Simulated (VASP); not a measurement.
Set up this calculation in VASP 6.6.1, as the native input.

| Property | Result |
| --- | --- |
| Task | single point |
| Functional | PBEsol |
| Potentials or basis | VASP PAW PBE potentials, release 64 (Zr_sv, Be, B) |
| Cutoff | 520 eV |
| k mesh | 15 × 15 × 12 |
| Occupations | gaussian, width 0.1 eV |
| Spin | no spin polarisation |
| Dipole correction | no |
| Further INCAR settings | ALGO = Fast; EDIFF = 1e-07; NBANDS = 16 |

The structure of ZrBeB lies in POSCAR:

```
ZrBeB
1.0
    3.5987408637      0.0000000000      0.0000000000
   -1.7993704318      3.1166010096      0.0000000000
    0.0000000000      0.0000000000      3.3267140237
Zr Be B
1 1 1
Direct
    0.0000000000      0.0000000000      0.0000000000
    0.3333333333      0.6666666667      0.5000000000
    0.6666666667      0.3333333333      0.5000000000
```

This cell differs from its parent crystal: biaxial strain in the a-b plane: +6.0 %.

One way to write it, as run:

INCAR

```
SYSTEM = ZrBeB
PREC = Accurate ; ENCUT = 520
EDIFF = 1E-7 ; ISMEAR = 0
SIGMA = 0.1 ; LREAL = .FALSE.
LASPH = .TRUE. ; NELM = 60
ALGO = Fast ; ISIF = 2
LWAVE = .FALSE. ; LCHARG = .FALSE.
GGA = PS ; NBANDS = 16
```

KPOINTS

```
Automatic mesh
0
G
  15 15 12
  0 0 0
```

Potentials or basis: VASP PAW PBE potentials, release 64 (Zr_sv, Be, B).

Launch:

```bash
$ cat potpaw_PBE.64/Zr_sv/POTCAR potpaw_PBE.64/Be/POTCAR potpaw_PBE.64/B/POTCAR > POTCAR
$ mpirun -np 1 vasp_std > vasp.out
```

Results of the run:

```json
{"Pressure": "-12.6 GPa", "Band gap on the k mesh": "zero (an odd number of electrons rules out a gap without spin polarisation)"}
```

Caveat: the cell differs from its parent crystal (biaxial strain in the a-b plane: +6.0 %); the stress differs along the axes, from -18 to -2 GPa; the PAW data sets were made with another functional, which shifts forces and pressure a little.

Wall time 2.8 min on 1 thread of Intel(R) Xeon(R) Platinum 8259CL CPU @ 2.50GHz (Skylake/Cascade Lake), on a shared host, peak memory 0.25 GiB.
